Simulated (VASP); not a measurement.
# ScCd3 (P6_3/mmc) in VASP: single point with r2SCAN

Aim: the single point of ScCd3 with r2SCAN.

All numbers are computed with VASP 6.6.1; they aren't measurements. Logs are shortened: lines on timing, memory, paths and dates and some standing lists are left out, and cuts for length are marked.

## 1. The cell of the first run

It takes space group P6_3/mmc (No. 194, hexagonal). The conventional cell has a = 6.422 Å, b = 6.422 Å, c = 4.920 Å, α = 90.00°, β = 90.00°, γ = 120.00°. Sc (site symmetry -6m2) has 12 Cd at 3.08 to 3.21 Å within 4.1 Å. Within 4.1 Å of Cd (site symmetry mm2) lie 8 Cd at 3.08 to 3.22 Å and 4 Sc at 3.08 to 3.21 Å.

## 2. Single point, r2SCAN

POSCAR reads:

```
ScCd3
1.0
    6.4224659514     -0.0000000029      0.0000000000
   -3.2112329732      5.5620186703      0.0000000000
    0.0000000000      0.0000000000      4.9202438800
Sc Cd
2 6
Direct
    0.3333333333      0.6666666667      0.2500000000
    0.6666666667      0.3333333333      0.7500000000
    0.8337919633      0.6675839267      0.2500000000
    0.1662080367      0.8337919633      0.7500000000
    0.3324160733      0.1662080367      0.2500000000
    0.1662080367      0.3324160733      0.7500000000
    0.8337919633      0.1662080367      0.2500000000
    0.6675839267      0.8337919633      0.7500000000
```

INCAR.step1 reads:

```
PREC = Accurate ; ENCUT = 520
ISMEAR = -1 ; SIGMA = 0.1
LREAL = False ; LASPH = True
NELM = 80 ; NBANDS = 57
GGA = PE ; ALGO = Normal
EDIFF = 1E-4 ; LWAVE = True
LCHARG = False
```

INCAR.step2 reads:

```
PREC = Accurate ; ENCUT = 520
EDIFF = 1E-7 ; ISMEAR = -1
SIGMA = 0.1 ; LREAL = False
LASPH = True ; NELM = 80
ALGO = Normal ; ISIF = 2
LWAVE = False ; LCHARG = False
METAGGA = R2SCAN ; LMIXTAU = True
NBANDS = 57 ; ISTART = 1
```

KPOINTS reads:

```
Automatic mesh
0
Gamma
  6 6 7
```

Potentials or basis: VASP PAW PBE potentials, release 64 (Sc_sv, Cd).

On the command line:

```
> cat potpaw_PBE.64/Sc_sv/POTCAR potpaw_PBE.64/Cd/POTCAR > POTCAR
> cp INCAR.step1 INCAR
> mpirun -np 1 vasp_std > vasp.out
> cp INCAR.step2 INCAR
> mpirun -np 1 vasp_std > vasp.out
```

OUTCAR:

```text
PREC = Accurate
   ENCUT = 520
   EDIFF = 1E-7
   ISMEAR = -1
   LREAL = False
   LASPH = True
   NELM = 80
   ISIF = 2
   METAGGA = R2SCAN
   ISTART = 1

 ion  position               nearest neighbor table
   1  0.333  0.667  0.250-   4 3.08   4 3.08   8 3.08   8 3.08   6 3.08   6 3.08   7 3.21   7 3.21
                             3 3.21   3 3.21   5 3.21   5 3.21
   2  0.667  0.333  0.750-   7 3.08   7 3.08   5 3.08   5 3.08   3 3.08   3 3.08   4 3.21   4 3.21
                             6 3.21   6 3.21   8 3.21   8 3.21
   3  0.834  0.668  0.250-   8 3.08   8 3.08   4 3.08   4 3.08   2 3.08   2 3.08   5 3.20   7 3.20
                             1 3.21   1 3.21   5 3.22   7 3.22
   4  0.166  0.834  0.750-   3 3.08   3 3.08   5 3.08   5 3.08   1 3.08   1 3.08   8 3.20   6 3.20
                             2 3.21   2 3.21   8 3.22   6 3.22
   5  0.332  0.166  0.250-   6 3.08   6 3.08   4 3.08   4 3.08   2 3.08   2 3.08   3 3.20   7 3.20
                             1 3.21   1 3.21   3 3.22   7 3.22
   6  0.166  0.332  0.750-   5 3.08   5 3.08   7 3.08   7 3.08   1 3.08   1 3.08   8 3.20   4 3.20
                             2 3.21   2 3.21   8 3.22   4 3.22
   7  0.834  0.166  0.250-   6 3.08   6 3.08   8 3.08   8 3.08   2 3.08   2 3.08   5 3.20   3 3.20
                             1 3.21   1 3.21   5 3.22   3 3.22
   8  0.668  0.834  0.750-   3 3.08   3 3.08   7 3.08   7 3.08   1 3.08   1 3.08   6 3.20   4 3.20
                             2 3.21   2 3.21   6 3.22   4 3.22

  LATTYP: Found a hexagonal cell.
 ALAT       =     6.4224659514
 C/A-ratio  =     0.7660988656

  Lattice vectors:

 A1 = (   6.4224659514,  -0.0000000029,   0.0000000000)
 A2 = (  -3.2112329732,   5.5620186703,   0.0000000000)
 A3 = (   0.0000000000,   0.0000000000,   4.9202438800)

Analysis of symmetry for initial positions (statically):
=====================================================================
 Subroutine PRICEL returns:
 Original cell was already a primitive cell.

 Routine SETGRP: Setting up the symmetry group for a
 hexagonal supercell.

 Subroutine GETGRP returns: Found 24 space group operations
 (whereof 12 operations were pure point group operations)
 out of a pool of 24 trial point group operations.

The static configuration has the point symmetry D_3d.
 The point group associated with its full space group is D_6h.

Analysis of symmetry for dynamics (positions and initial velocities):
=====================================================================
 Subroutine PRICEL returns:
 Original cell was already a primitive cell.

 Routine SETGRP: Setting up the symmetry group for a
 hexagonal supercell.

 Subroutine GETGRP returns: Found 24 space group operations
 (whereof 12 operations were pure point group operations)
 out of a pool of 24 trial point group operations.

The dynamic configuration has the point symmetry D_3d.
 The point group associated with its full space group is D_6h.

 Subroutine INISYM returns: Found 24 space group operations
 (whereof 12 operations are pure point group operations),
 and found     1 'primitive' translations

----------------------------------------------------------------------------------------

                                     Primitive cell

  volume of cell :     175.7603

  direct lattice vectors                    reciprocal lattice vectors
     6.422465951 -0.000000003  0.000000000     0.155703434  0.089895419  0.000000000
    -3.211232973  5.562018670  0.000000000     0.000000000  0.179790838  0.000000000
     0.000000000  0.000000000  4.920243880     0.000000000  0.000000000  0.203241958

  length of vectors
     6.422465951  6.422465951  4.920243880     0.179790838  0.179790838  0.203241958

  position of ions in fractional coordinates (direct lattice)
     0.333333333  0.666666667  0.250000000
     0.666666667  0.333333333  0.750000000
     0.833791963  0.667583927  0.250000000
     0.166208037  0.833791963  0.750000000
     0.332416073  0.166208037  0.250000000
     0.166208037  0.332416073  0.750000000
     0.833791963  0.166208037  0.250000000
     0.667583927  0.833791963  0.750000000

  ion indices of the primitive-cell ions
   primitive index   ion index
                 1           1
                 2           2
                 3           3
                 4           4
                 5           5
                 6           6
                 7           7
                 8           8

----------------------------------------------------------------------------------------

 KPOINTS: Automatic mesh

Automatic generation of k-mesh.
 Grid dimensions read from file:
 generate k-points for:    6    6    7

 Generating k-lattice:

  Cartesian coordinates                     Fractional coordinates (reciprocal lattice)
     0.025950572  0.014982570  0.000000000     0.166666667  0.000000000  0.000000000
     0.000000000  0.029965140  0.000000000     0.000000000  0.166666667  0.000000000
     0.000000000  0.000000000  0.029034565     0.000000000  0.000000000  0.142857143

  Length of vectors
     0.029965140  0.029965140  0.029034565

  Shift w.r.t. Gamma in fractional coordinates (k-lattice)
     0.000000000  0.000000000  0.000000000

 Subroutine IBZKPT returns following result:
 ===========================================

 Found     28 irreducible k-points:

 Following reciprocal coordinates:
            Coordinates               Weight
  0.000000  0.000000  0.000000      1.000000
  0.166667  0.000000  0.000000      6.000000
  0.333333  0.000000  0.000000      6.000000
  0.500000  0.000000  0.000000      3.000000
  0.166667  0.166667  0.000000      6.000000
  0.333333  0.166667  0.000000     12.000000
[... 16 lines left out ...]
  0.166667  0.000000  0.428571     12.000000
  0.333333  0.000000  0.428571     12.000000
 [... further k-points ...]
   k-points           NKPTS =     28   k-points in BZ     NKDIM =     28   number of bands    NBANDS=     57
   number of dos      NEDOS =    301   number of ions     NIONS =      8
   total plane-waves  NPLWV =  92160
   dimension x,y,z NGX =    48 NGY =   48 NGZ =   40
   dimension x,y,z NGXF=    96 NGYF=   96 NGZF=   80
   ions per type =               2   6
   NGX,Y,Z   is equivalent  to a cutoff of  12.42, 12.42, 13.52 a.u.
   NGXF,Y,Z  is equivalent  to a cutoff of  24.85, 24.85, 27.03 a.u.
 SYSTEM =  unknown system
   PREC   = accura    normal or accurate (medium, high low for compatibility)
   ISTART =      1    job   : 0-new  1-cont  2-samecut
   ICHARG =      0    charge: 1-file 2-atom 10-const
   ISPIN  =      1    spin polarized calculation?
   LNONCOLLINEAR =      F non collinear calculations
   LSORBIT =      F    spin-orbit coupling
   LASPH  =      T    aspherical Exc in radial PAW
   ENCUT  =  520.0 eV  38.22 Ry    6.18 a.u.  11.94 11.94  9.15*2*pi/ulx,y,z
   NELM   =     80;   NELMIN=  2; NELMDL=  0     # of ELM steps
   EDIFF  = 0.1E-06   stopping-criterion for ELM
   LREAL  =      F    real-space projection
   EDIFFG = 0.1E-05   stopping-criterion for IOM
   NSW    =      0    number of steps for IOM
   IBRION =     -1    ionic relax: 0-MD 1-quasi-New 2-CG
   NFREE  =      0    steps in history (QN), initial steepest desc. (CG)
   ISIF   =      2    stress and relaxation
   ISYM   =      2    0-nonsym 1-usesym 2-fastsym
   POTIM  = 0.5000    time-step for ionic-motion
   TEBEG  =    0.0;   TEEND  =   0.0 temperature during run
   PSTRESS=    0.0 pullay stress
   NELECT =      94.0000    total number of electrons
   NUPDOWN=      -1.0000    fix difference up-down
   EMIN   =  10.00;   EMAX   =-10.00  energy-range for DOS
   EFERMI =   0.00;   METHOD = LEGACY
   ISMEAR =    -1;   SIGMA  =   0.10  broadening in eV -4-tet -1-fermi 0-gaus
   EFERMI_NEDOS =   21; number of points for ismear=-14 and -15
   IALGO  =     38    algorithm
   IMIX   =      4    mixing-type and parameters
     AMIX     =   0.40;   BMIX     =  1.00
     AMIX_MAG =   1.60;   BMIX_MAG =  1.00
  volume/ion in A,a.u.               =      21.97       148.26
  Fermi-wavevector in a.u.,A,eV,Ry     =   1.328854  2.511169 24.025875  1.765852
  Thomas-Fermi vector in A             =   2.458060
   LORBIT       =      0    0 simple, 1 ext, 2 COOP (PROOUT), +10 PAW based schemes
   METAGGA = R2SCAN    functional components
   LHFCALC =     F    Hartree Fock is set to
   AEXX    =    0.0000 exact exchange contribution
   IVDW    =     0    specifies the selected vdW correction
   LEPSILON=     F    determine dielectric tensor
   LRPA    =     F    only Hartree local field effects (RPA)
 non-spin polarized calculation
  energy-cutoff  :      520.00
  volume of cell :      175.76
 maximum number of plane-waves:      4788
 NGX is ok and might be reduce to    48
   NGX = 23   NGY = 23   NGZ = 19

 number of electron      94.0000020 magnetization

 Free energy of the ion-electron system (eV)
  ---------------------------------------------------
  ext. energy  EPLUGINS =         0.00000000
  ---------------------------------------------------
  free energy    TOTEN  =      -145.36621080 eV

  energy without entropy =     -145.20997262  energy(sigma->0) =     -145.28809171

 E-fermi :   3.1435     XC(G=0): -11.6293

 val. band max:        3.1270071534   @ k =   0.5000   0.0000   0.2857
 cond. band min:       3.1633630144   @ k =   0.1667   0.0000   0.1429
 fundamental gap:      0.0363558610
 Fermi energy:         3.1434729746

 k-point     1 :       0.0000    0.0000    0.0000
  band No.  band energies     occupation
      1     -49.1298      2.00000
      2     -49.1290      2.00000
      3     -26.8384      2.00000
      4     -26.8321      2.00000
      5     -26.7705      2.00000
      6     -26.7704      2.00000
[... 49 lines left out ...]
     56       5.6283      0.00000
     57       6.5732      0.00000

 k-point     2 :       0.1667    0.0000    0.0000
  band No.  band energies     occupation
      1     -49.1298      2.00000
      2     -49.1290      2.00000
      3     -26.8380      2.00000
      4     -26.8325      2.00000
      5     -26.7707      2.00000
      6     -26.7704      2.00000
[... 1314 lines left out ...]
      1     -49.1294      2.00000
      2     -49.1293      2.00000
      3     -26.8382      2.00000
      4     -26.8374      2.00000
      5     -26.7676      2.00000
      6     -26.7675      2.00000
[... 49 lines left out ...]
     56       5.4554      0.00000
     57       6.7103      0.00000

 [... further k-points ...]

------------------------ aborting loop because EDIFF is reached ----------------------------------------

  FORCE on cell =-STRESS in cart. coord.  units (eV):
  Direction    XX          YY          ZZ          XY          YZ          ZX
  --------------------------------------------------------------------------------------
  -------------------------------------------------------------------------------------
  Total       -2.3504440     -2.3504440     -2.5321783      0.0000000     -0.0000000      0.0000000
  in kB      -21.4259265    -21.4259265    -23.0825605      0.0000000     -0.0000000      0.0000000
  external PRESSURE =     -21.9781379 kB  Pullay stress =       0.0000000 kB

 VOLUME and BASIS-vectors are now :
 -----------------------------------------------------------------------------
  energy-cutoff  :      520.00
  volume of cell :      175.76
      direct lattice vectors                 reciprocal lattice vectors
     6.422465951 -0.000000003  0.000000000     0.155703434  0.089895419  0.000000000
    -3.211232973  5.562018670  0.000000000     0.000000000  0.179790838  0.000000000
     0.000000000  0.000000000  4.920243880     0.000000000  0.000000000  0.203241958

 POSITION                                       TOTAL-FORCE (eV/Angst)
 -----------------------------------------------------------------------------------
      0.00000      3.70801      1.23006         0.000000      0.000000      0.000000
      3.21123      1.85401      3.69018         0.000000     -0.000000      0.000000
      3.21123      3.71311      1.23006        -0.000000     -0.013047      0.000000
     -1.61003      4.63757      3.69018         0.011299     -0.006523      0.000000
      1.60120      0.92445      1.23006         0.011299      0.006523      0.000000
      0.00000      1.84890      3.69018         0.000000      0.013047     -0.000000
      4.82127      0.92445      1.23006        -0.011299      0.006523     -0.000000
      1.61003      4.63757      3.69018        -0.011299     -0.006523     -0.000000
 -----------------------------------------------------------------------------------
    total drift:                               -0.000000      0.000000      0.000000

  FREE ENERGIE OF THE ION-ELECTRON SYSTEM (eV)
  ---------------------------------------------------
  free  energy   TOTEN  =      -145.3662108020 eV

  energy  without entropy=     -145.2099726206  energy(sigma->0) =     -145.28809171
```

It took 25 min on 1 thread of Intel Xeon 6975P-C, shared host; peak memory 0.47 GiB.

What came out:

* Free energy: -145.3662 eV
* Pressure: -2.2 GPa
* Largest force: 0.013 eV/Å
* Band gap on the k mesh: zero (bands 47 and 48 overlap by 2.00 eV)

Forces in eV/Å, atoms in the order of the input:
```
Sc   0.000  0.000  0.000
Sc   0.000  0.000  0.000
Cd   0.000 -0.013  0.000
Cd   0.011 -0.007  0.000
Cd   0.011  0.007  0.000
Cd   0.000  0.013  0.000
Cd  -0.011  0.007  0.000
Cd  -0.011 -0.007  0.000
```

Stress tensor (GPa, compression positive):
```
-2.14  0.00  0.00
 0.00 -2.14  0.00
 0.00  0.00 -2.31
```

Levels at points of the mesh, in eV from the Fermi level:
```csv
k point,band 43,band 44,band 45,band 46,band 47,band 48,band 49,band 50,band 51,band 52
"(0.00, 0.00, 0.00)",-2.58,-2.58,-2.57,-1.44,0.84,0.84,0.89,0.89,0.94,1.75
"(0.50, 0.00, 0.00)",-1.08,-0.63,-0.47,-0.24,0.09,0.21,0.22,1.04,1.62,1.72
```

Caveat: the PAW data sets were made with another functional, which shifts forces and pressure a little.
